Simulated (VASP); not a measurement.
## Germanium: quasiparticle gap under strain

Wanted: the deformation potential of the gap of Germanium, from G0W0. The cell has space group Fd-3m. The start is a cell from a database of measured crystal structures.

Program: VASP 6.6.1. Level of theory: r2SCAN; plane waves and PAW (Ge_d_GW), in the first sound run; inputs show where later runs differ. Results are calculated unless marked as measured.

### Step 1. Set-up

Symmetry: Fd-3m, No. 227, cubic system. Conventional cell: a = 5.658 Å, b = 5.658 Å, c = 5.658 Å, α = 90.00°, β = 90.00°, γ = 90.00°. Nearest to Ge lie 4 Ge at 2.45 Å.

### Step 2. Ground state

The orbitals come from a self-consistent r2SCAN run with a tight EDIFF and a narrow smearing. KPOINTS_OPT adds the bands along a path, which shows whether the mesh holds the band edges.

INCAR

```
SYSTEM = Ge
PREC = Accurate
ENCUT = 400
EDIFF = 1E-08
NELM = 100
ISMEAR = 0
SIGMA = 0.01
LREAL = .FALSE.
ALGO = Normal
METAGGA = R2SCAN
LASPH = .TRUE.
NBANDS = 20
LORBIT = 11
LWAVE = .TRUE.
LCHARG = .FALSE.
KPAR = 8
```

POSCAR

```
Ge
1.0
    0.0000000000      2.8289100000      2.8289100000
    2.8289100000      0.0000000000      2.8289100000
    2.8289100000      2.8289100000      0.0000000000
Ge
2
Direct
    0.7500000000      0.7500000000      0.7500000000
    0.5000000000      0.5000000000      0.5000000000
```

KPOINTS

```
Automatic mesh
0
Gamma
6 6 6
0 0 0
```

KPOINTS_OPT

```
Line mode
12
Line-mode
Reciprocal
  0.00000000   0.00000000   0.00000000 GAMMA
  0.50000000   0.00000000   0.50000000 X

  0.50000000   0.00000000   0.50000000 X
  0.50000000   0.25000000   0.75000000 W

  0.50000000   0.25000000   0.75000000 W
  0.37500000   0.37500000   0.75000000 K

  0.37500000   0.37500000   0.75000000 K
  0.00000000   0.00000000   0.00000000 GAMMA

  0.00000000   0.00000000   0.00000000 GAMMA
  0.50000000   0.50000000   0.50000000 L

  0.50000000   0.50000000   0.50000000 L
  0.62500000   0.25000000   0.62500000 U

  0.62500000   0.25000000   0.62500000 U
  0.50000000   0.25000000   0.75000000 W

  0.50000000   0.25000000   0.75000000 W
  0.50000000   0.50000000   0.50000000 L

  0.50000000   0.50000000   0.50000000 L
  0.37500000   0.37500000   0.75000000 K

  0.62500000   0.25000000   0.62500000 U
  0.50000000   0.00000000   0.50000000 X
```

The projector-augmented-wave data sets are Ge_d_GW (PBE family, release 64).

Run with:

```
> mpirun -np 8 vasp_std
```

What it wrote:

```text
[banner, memory and clock lines left out]
running    8 mpi-ranks, on    1 nodes
 distrk:  each k-point on    1 cores,    8 groups
 distr:  one band on    1 cores,    1 groups

 POSCAR found type information on POSCAR Ge
 POSCAR found :  1 types and       2 ions
|                                                                             |
|           W    W    AA    RRRRR   N    N  II  N    N   GGGG   !!!           |
|           W    W   A  A   R    R  NN   N  II  NN   N  G    G  !!!           |
|           W    W  A    A  R    R  N N  N  II  N N  N  G       !!!           |
|           W WW W  AAAAAA  RRRRR   N  N N  II  N  N N  G  GGG   !            |
|           WW  WW  A    A  R   R   N   NN  II  N   NN  G    G                |
|           W    W  A    A  R    R  N    N  II  N    N   GGGG   !!!           |
|                                                                             |
|     For optimal performance we recommend to set                             |
|       NCORE = 2 up to number-of-cores-per-socket                            |
|     NCORE specifies how many cores store one orbital (NPAR=cpu/NCORE).      |
|     This setting can greatly improve the performance of VASP for DFT.       |
|     The default, NCORE=1 might be grossly inefficient on modern             |
|     multi-core architectures or massively parallel machines. Do your        |
|     Unfortunately you need to use the default for GW and RPA                |
|     calculations (for HF NCORE is supported but not extensively tested      |
|     yet).                                                                   |
|                                                                             |

|                                                                             |
|               ----> ADVICE to this user running VASP <----                  |
|                                                                             |
|     You enforced a specific xc type in the INCAR file but a different       |
|     [... a line on the potential file left out ...]
|     I HOPE YOU KNOW WHAT YOU ARE DOING!                                     |
|                                                                             |

 LDA part: xc-table for (None), standard interpolation
 POSCAR, INCAR and KPOINTS ok, starting setup
 FFT: planning ... GRIDC
 FFT: planning ... GRID_SOFT
 FFT: planning ... GRID
 WAVECAR not read
 entering main loop
       N       E                     dE             d eps       ncg     rms          rms(c)
DAV:   1     0.210319708450E+03    0.21032E+03   -0.14245E+04   664   0.287E+03
DAV:   2     0.721188429246E+01   -0.20311E+03   -0.19909E+03   660   0.569E+02
DAV:   3    -0.285365965440E+02   -0.35748E+02   -0.35536E+02   736   0.175E+02
DAV:   4    -0.306502119283E+02   -0.21136E+01   -0.21129E+01   740   0.574E+01
DAV:   5    -0.307708354344E+02   -0.12062E+00   -0.12062E+00   860   0.137E+01    0.345E+00
DAV:   6    -0.277237589610E+02    0.30471E+01   -0.47177E-01   780   0.132E+01    0.199E+00
DAV:   7    -0.277139467101E+02    0.98123E-02   -0.16952E-01   856   0.744E+00    0.417E-01
DAV:   8    -0.277113333526E+02    0.26134E-02   -0.10354E-02   852   0.197E+00    0.141E-01
DAV:   9    -0.277113335638E+02   -0.21121E-06   -0.23963E-02   800   0.343E+00    0.999E-02
DAV:  10    -0.277104658323E+02    0.86773E-03   -0.29526E-03   860   0.118E+00    0.354E-02
DAV:  11    -0.277103998762E+02    0.65956E-04   -0.16684E-04   936   0.237E-01    0.210E-02
DAV:  12    -0.277103886438E+02    0.11232E-04   -0.78856E-06   944   0.475E-02    0.155E-02
DAV:  13    -0.277103663870E+02    0.22257E-04   -0.89946E-05   756   0.211E-01    0.209E-03
DAV:  14    -0.277103658445E+02    0.54251E-06   -0.18988E-06   716   0.168E-02    0.131E-03
DAV:  15    -0.277103661002E+02   -0.25573E-06   -0.46726E-08   840   0.276E-03    0.598E-04
DAV:  16    -0.277103662094E+02   -0.10918E-06   -0.11323E-07   764   0.741E-03    0.703E-04
DAV:  17    -0.277103660992E+02    0.11020E-06   -0.82112E-09   432   0.172E-03    0.116E-04
DAV:  18    -0.277103661202E+02   -0.21036E-07   -0.21011E-09   420   0.812E-04    0.537E-05
DAV:  19    -0.277103661405E+02   -0.20325E-07   -0.58787E-10   424   0.425E-04    0.296E-05
DAV:  20    -0.277103661512E+02   -0.10643E-07   -0.49739E-10   416   0.537E-04    0.103E-05
DAV:  21    -0.277103661528E+02   -0.15689E-08   -0.91411E-11   396   0.154E-04
   1 F= -.27710366E+02 E0= -.27710366E+02  d E =-.300512E-21
 Start KPOINTS_OPT (optional k-point list driver)
k-point batch [1-16\120]
       N       E                     dE             ncg
DAV:   1    -0.369957846977E+04   -0.12332E+05      644
DAV:   2    -0.697676178923E+04   -0.32772E+04      644
DAV:   3    -0.754565328056E+04   -0.56889E+03      756
DAV:   4    -0.757680033786E+04   -0.31147E+02      752
DAV:   5    -0.757843238104E+04   -0.16320E+01      828
DAV:   6    -0.757849596116E+04   -0.63580E-01      780
DAV:   7    -0.757849928612E+04   -0.33250E-02      868
DAV:   8    -0.757849943930E+04   -0.15318E-03      784
DAV:   9    -0.757849944756E+04   -0.82621E-05      744
DAV:  10    -0.757849944790E+04   -0.34272E-06      580
DAV:  11    -0.757849944793E+04   -0.25996E-07      528
DAV:  12    -0.757849944793E+04   -0.39199E-08      468
[...]
k-point batch [113-120\120]
       N       E                     dE             ncg
DAV:   1     0.537982371900E+04   -0.93471E+04      320
DAV:   2     0.376430625839E+04   -0.16155E+04      320
DAV:   3     0.349409444033E+04   -0.27021E+03      380
DAV:   4     0.347981856483E+04   -0.14276E+02      376
DAV:   5     0.347909710117E+04   -0.72146E+00      412
DAV:   6     0.347906654781E+04   -0.30553E-01      376
DAV:   7     0.347906467203E+04   -0.18758E-02      420
DAV:   8     0.347906455587E+04   -0.11616E-03      372
DAV:   9     0.347906454803E+04   -0.78334E-05      360
DAV:  10     0.347906454759E+04   -0.44476E-06      320
DAV:  11     0.347906454756E+04   -0.31152E-07      312
DAV:  12     0.347906454756E+04   -0.17708E-08      236
 writing wavefunctions
```

Wall time 39 s (8 MPI ranks of Intel Xeon Platinum 8488C (Sapphire Rapids), shared host); peak memory 1.4 GiB; 5.1 min of CPU time.

Lines that name or quote the potential files are left out of all logs, and their timing lines are given in words.

OUTCAR, selected parts (step 2):

```text
ion  position               nearest neighbor table
   1  0.750  0.750  0.750-   2 2.45   2 2.45   2 2.45   2 2.45
   2  0.500  0.500  0.500-   1 2.45   1 2.45   1 2.45   1 2.45

  LATTYP: Found a face centered cubic cell.
 ALAT       =     5.6578200000

 Subroutine GETGRP returns: Found 48 space group operations
 (whereof 24 operations were pure point group operations)

The static configuration has the point symmetry T_d .
 The point group associated with its full space group is O_h .

 Found     16 irreducible k-points:

   k-points           NKPTS =     16   k-points in BZ     NKDIM =     16   number of bands    NBANDS=     20

   dimension x,y,z NGX =    28 NGY =   28 NGZ =   28
   dimension x,y,z NGXF=    56 NGYF=   56 NGZF=   56

   ENCUT  =  400.0 eV  29.40 Ry    5.42 a.u.   6.52  6.52  6.52*2*pi/ulx,y,z

   NELECT =      28.0000    total number of electrons

 k-points in reciprocal lattice and weights: Automatic mesh
   0.00000000  0.00000000  0.00000000       0.005
   0.16666667  0.00000000  0.00000000       0.037
   0.33333333  0.00000000  0.00000000       0.037
   0.50000000  0.00000000  0.00000000       0.019
   0.16666667  0.16666667  0.00000000       0.028
   0.33333333  0.16666667  0.00000000       0.111
   0.50000000  0.16666667  0.00000000       0.111
  -0.33333333  0.16666667  0.00000000       0.111
  -0.16666667  0.16666667  0.00000000       0.056
[...]
-0.33333333  0.33333333  0.16666667       0.111
  -0.33333333  0.50000000  0.16666667       0.056

 average (electrostatic) potential at core
       1 -36.8949       2 -36.8949

 E-fermi :   2.8134

 k-point     1 :       0.0000    0.0000    0.0000
  band No.  band energies     occupation
    ...
     10     -22.4948      2.00000
     11     -10.5660      2.00000
     12       2.7499      2.00000
     13       2.7501      2.00000
     14       2.7501      2.00000
     15       3.1778      0.00000
     16       5.4632      0.00000
     17       5.4634      0.00000
     18       5.4634      0.00000
     19       9.8130      0.00000
    ...

 k-point     2 :       0.1667    0.0000    0.0000
  band No.  band energies     occupation
    ...
     10     -22.4827      2.00000
     11     -10.2128      2.00000
     12      -0.4524      2.00000
     13       2.1965      2.00000
     14       2.1967      2.00000
     15       3.9840      0.00000
     16       6.1978      0.00000
     17       6.1979      0.00000
     18       7.2776      0.00000
     19      11.1920      0.00000
    ...

 k-point     3 :       0.3333    0.0000    0.0000
  band No.  band energies     occupation
    ...
     10     -22.4735      2.00000
     11      -9.2328      2.00000
     12      -3.5380      2.00000
     13       1.5097      2.00000
     14       1.5099      2.00000
     15       3.4353      0.00000
     16       6.7788      0.00000
     17       6.7789      0.00000
     18      10.2894      0.00000
     19      11.2302      0.00000
    ...

  Total        0.0667577      0.0667577      0.0667577     -0.0000000     -0.0000000     -0.0000000
  in kB        2.3622427      2.3622427      2.3622427     -0.0000000     -0.0000000     -0.0000000
  external PRESSURE =       2.3622427 kB  Pullay stress =       0.0000000 kB

  energy-cutoff  :      400.00
  volume of cell :       45.28
      direct lattice vectors                 reciprocal lattice vectors
     0.000000000  2.828910000  2.828910000    -0.176746521  0.176746521  0.176746521
     2.828910000  0.000000000  2.828910000     0.176746521 -0.176746521  0.176746521
     2.828910000  2.828910000  0.000000000     0.176746521  0.176746521 -0.176746521

 POSITION                                       TOTAL-FORCE (eV/Angst)
 -----------------------------------------------------------------------------------
      4.24336      4.24336      4.24336        -0.000000      0.000000      0.000000
      2.82891      2.82891      2.82891         0.000000     -0.000000     -0.000000
 -----------------------------------------------------------------------------------
    total drift:                                0.000000      0.000000      0.000000

  FREE ENERGIE OF THE ION-ELECTRON SYSTEM (eV)
  ---------------------------------------------------
  free  energy   TOTEN  =       -27.7103661528 eV

  energy  without entropy=      -27.7103661528  energy(sigma->0) =      -27.71036615

 total charge
# of ion       s       p       d       tot
------------------------------------------
    1        1.060   1.243   9.972  12.275
    2        1.060   1.243   9.972  12.275
--------------------------------------------------
tot          2.120   2.486  19.945  24.550

[... 3 further parts left out ...]
```

The PAW data sets were made with PBE, which is usual practice but a small mismatch for other functionals.

Numbers from this step:

```yaml
free_energy_toten: -27.71 eV
fermi_energy: 2.813 eV
pressure: 0.2362 GPa
least_gap_on_mesh_and_path: 0.4277 eV
least_direct_gap_on_mesh_and_path: 0.4277 eV
```

The highest empty bands on the path are converged less tightly, to about 0.1 eV. Electronic bands along the path, in eV, zero at the valence-band top; v1 is the highest filled band, c1 the lowest empty one:

| point | v3 | v2 | v1 | c1 | c2 | c3 | c4 |
| --- | --- | --- | --- | --- | --- | --- | --- |
| Γ | 0.00 | 0.00 | 0.00 | 0.43 | 2.71 | 2.71 | 2.71 |
| 0.45 of the way | -4.37 | -1.95 | -1.95 | 1.36 | 3.20 | 5.77 | 5.77 |
| X | -9.22 | -3.24 | -3.24 | 0.98 | 0.98 | 10.10 | 10.10 |
| 0.55 of the way | -9.17 | -3.76 | -3.76 | 2.40 | 2.40 | 7.82 | 7.82 |
| W | -9.12 | -4.07 | -4.07 | 4.69 | 4.69 | 5.07 | 5.07 |
| 0.45 of the way | -8.73 | -4.38 | -3.45 | 2.70 | 4.56 | 6.30 | 6.44 |
| K | -8.60 | -4.52 | -2.78 | 1.40 | 4.43 | 7.72 | 7.83 |
| 0.45 of the way | -5.76 | -3.34 | -1.11 | 2.31 | 4.32 | 4.69 | 5.55 |
| Γ | 0.00 | 0.00 | 0.00 | 0.43 | 2.71 | 2.71 | 2.71 |
| 0.55 of the way | -5.26 | -1.03 | -1.03 | 0.87 | 3.94 | 3.94 | 6.53 |
| L | -7.88 | -1.49 | -1.49 | 0.46 | 4.01 | 4.01 | 7.65 |
| 0.55 of the way | -7.91 | -3.82 | -2.15 | 1.90 | 4.66 | 5.60 | 7.22 |
| U | -8.60 | -4.52 | -2.78 | 1.40 | 4.43 | 7.72 | 7.83 |
| 0.45 of the way | -8.69 | -4.42 | -3.29 | 2.34 | 4.52 | 6.60 | 6.74 |
| W | -9.12 | -4.07 | -4.07 | 4.69 | 4.69 | 5.07 | 5.07 |
| 0.45 of the way | -7.97 | -4.02 | -2.59 | 2.86 | 3.74 | 6.44 | 7.18 |
| L | -7.88 | -1.49 | -1.49 | 0.46 | 4.01 | 4.01 | 7.65 |
| 0.55 of the way | -7.91 | -3.82 | -2.15 | 1.90 | 4.66 | 5.60 | 7.22 |
| K | -8.60 | -4.52 | -2.78 | 1.40 | 4.43 | 7.72 | 7.83 |
| jump to U | -8.60 | -4.52 | -2.78 | 1.40 | 4.43 | 7.72 | 7.83 |
| 0.55 of the way | -9.10 | -3.74 | -3.15 | 1.07 | 1.92 | 9.28 | 9.43 |
| X | -9.22 | -3.24 | -3.24 | 0.98 | 0.98 | 10.10 | 10.10 |

The electronic bands as a text plot (rows in eV, shown from -8.0 to 2.7 only):

```
    2.5 |++   +        +    ++    +                  +
    2.0 | ++   +          ++  ++            +   +     +    +   +
    1.6 |   +   +  +    ++      +          + +++          + ++
    1.2 |+   +   ++              + +++                 + +    +++
    0.7 |     +++                     +++ +
    0.3 |                         +      +              +
   -0.2 |*                     ******
   -0.6 |**                   * *    *
   -1.1 |  *                 *   *    **
   -1.5 | * *               *  *   *    ****           ***
   -2.0 |                 **    *           *         ** ***
   -2.4 |  * *                      *      * **      *      *
   -2.9 |     **        **    **               *    *     *  **
   -3.3 |   *   ****   *     *       *      *   *     *        **
   -3.8 |           *       *                    * * *     *   *
   -4.2 |            ***   *                 *   ****       * *
   -4.7 |               ***                   ***            *
   -5.1 |    *                *       *
   -5.5 |                    *
   -6.0 |     *                        *
   -6.4 |                   *
   -6.9 |      *
   -7.3 |                  *            *
   -7.8 |       *         *              *****       *******
         Γ       X    W  K        Γ      L     U  W     L   K|U X
```

The cell has a gap of 0.428 eV on mesh and path. Spin-orbit coupling is left out, which can shift or reorder these edges.

### Step 3. Empty bands

The next step needs empty bands that the ground-state run didn't converge, so the Hamiltonian is diagonalised exactly for NBANDS bands, in a single step. LOPTICS writes the k-derivatives of the orbitals (WAVEDER), which give the long-wavelength limit of the screening.

INCAR

```
SYSTEM = Ge
PREC = Accurate
ENCUT = 400
ISMEAR = 0
SIGMA = 0.01
LREAL = .FALSE.
METAGGA = R2SCAN
LASPH = .TRUE.
NBANDS = 192
ALGO = Exact
NELM = 1
LWAVE = .TRUE.
LCHARG = .FALSE.
LOPTICS = .TRUE.
NEDOS = 1000
CSHIFT = 0.1
```

POSCAR is that of step 2.

KPOINTS is that of step 2.

Run with:

```
> mpirun -np 8 vasp_std
```

What it wrote:

```text
[banner, memory and clock lines left out]
running    8 mpi-ranks, on    1 nodes
 distrk:  each k-point on    8 cores,    1 groups
 distr:  one band on    1 cores,    8 groups

 POSCAR found type information on POSCAR Ge
 POSCAR found :  1 types and       2 ions
 [... a notice as in an earlier step ...]

 [... a notice as in an earlier step ...]

 LDA part: xc-table for (None), standard interpolation
 found WAVECAR, reading the header
  number of bands has changed, file:    20 present:   192
  trying to continue reading WAVECAR, but it might fail
 POSCAR, INCAR and KPOINTS ok, starting setup
 FFT: planning ... GRIDC
 FFT: planning ... GRID_SOFT
 FFT: planning ... GRID
 reading WAVECAR
 random initialization beyond band           20
 the WAVECAR file was read successfully
 initial charge from wavefunction
 entering main loop
       N       E                     dE             d eps       ncg     rms          rms(c)
DIA:   1    -0.277103661553E+02   -0.27710E+02    0.00000E+00     0   0.000E+00
   1 F= -.27710366E+02 E0= -.27710366E+02  d E =-.761214-154
 writing wavefunctions
 optical routines
 imaginary and real dielectric function
 direction            1
 direction            2
 direction            3
```

Run time: 14 s. Hardware: 8 MPI ranks; peak memory 1.2 GiB.

Parts of OUTCAR (step 3):

```text
 Found     16 irreducible k-points:

   k-points           NKPTS =     16   k-points in BZ     NKDIM =     16   number of bands    NBANDS=    192

   NELECT =      28.0000    total number of electrons

 E-fermi :   2.9359

 k-point     1 :       0.0000    0.0000    0.0000
  band No.  band energies     occupation
    ...
     10     -22.4947      2.00000
     11     -10.5660      2.00000
     12       2.7499      2.00000
     13       2.7501      2.00000
     14       2.7501      2.00000
     15       3.1778      0.00000
     16       5.4632      0.00000
     17       5.4634      0.00000
     18       5.4634      0.00000
     19       9.8130      0.00000
    ...

  Total        0.0664329      0.0664329      0.0664329      0.0000000      0.0000000      0.0000000
  in kB        2.3507503      2.3507503      2.3507503      0.0000000      0.0000000      0.0000000
  external PRESSURE =       2.3507503 kB  Pullay stress =       0.0000000 kB

 POSITION                                       TOTAL-FORCE (eV/Angst)
 -----------------------------------------------------------------------------------
      4.24336      4.24336      4.24336         0.000000     -0.000000      0.000000
      2.82891      2.82891      2.82891        -0.000000      0.000000     -0.000000
 -----------------------------------------------------------------------------------
    total drift:                                0.000000      0.000000      0.000000

  FREE ENERGIE OF THE ION-ELECTRON SYSTEM (eV)
  ---------------------------------------------------
  free  energy   TOTEN  =       -27.7103661553 eV

  energy  without entropy=      -27.7103661553  energy(sigma->0) =      -27.71036616

 plasma frequency squared (from intraband transitions) (eV^2)
  --------------------------------------------------------------------------------------
       0.000       0.000       0.000
       0.000       0.000       0.000
       0.000       0.000       0.000

[... 14 parts as in an earlier step ...]
```

The gap is read on the k-mesh alone, so it is an upper bound where the band edges lie off the mesh.

This step gave:

```yaml
gap_on_the_k_mesh: 0.4277 eV
least_direct_gap_on_the_k_mesh: 0.4277 eV
```

WAVECAR now holds 192 bands for 28 electrons. Its independent-particle dielectric tensor has xx, yy, zz = 99.0, 99.0, 99.0 on this mesh, which isn't tested for convergence in mesh or bands and lacks local fields. A value this large is set by the few k points at the smallest gap, and it enters the screening of any GW step.

(Part 1 of 4 ends here.)

[Lines on the potential files, build, host, timing and source positions are cut from VASP's logs without a mark.]

[Logs are printed without paths, hosts, clocks, repeated set-up lines and the standing remarks that a program may print on its own settings, such as how far it seeks lower states.]

[Hosts, paths, dates, database ids (printed as entryN), source tags and the programs' standing remarks are cut or masked in the printed files.]

[Pressures printed for these runs are not shown converged in the cutoff: they can be off by several GPa and have the wrong sign.]

[In band tables of VASP the shares of atoms and orbitals are scaled to a sum of 1 inside the atoms' spheres.]
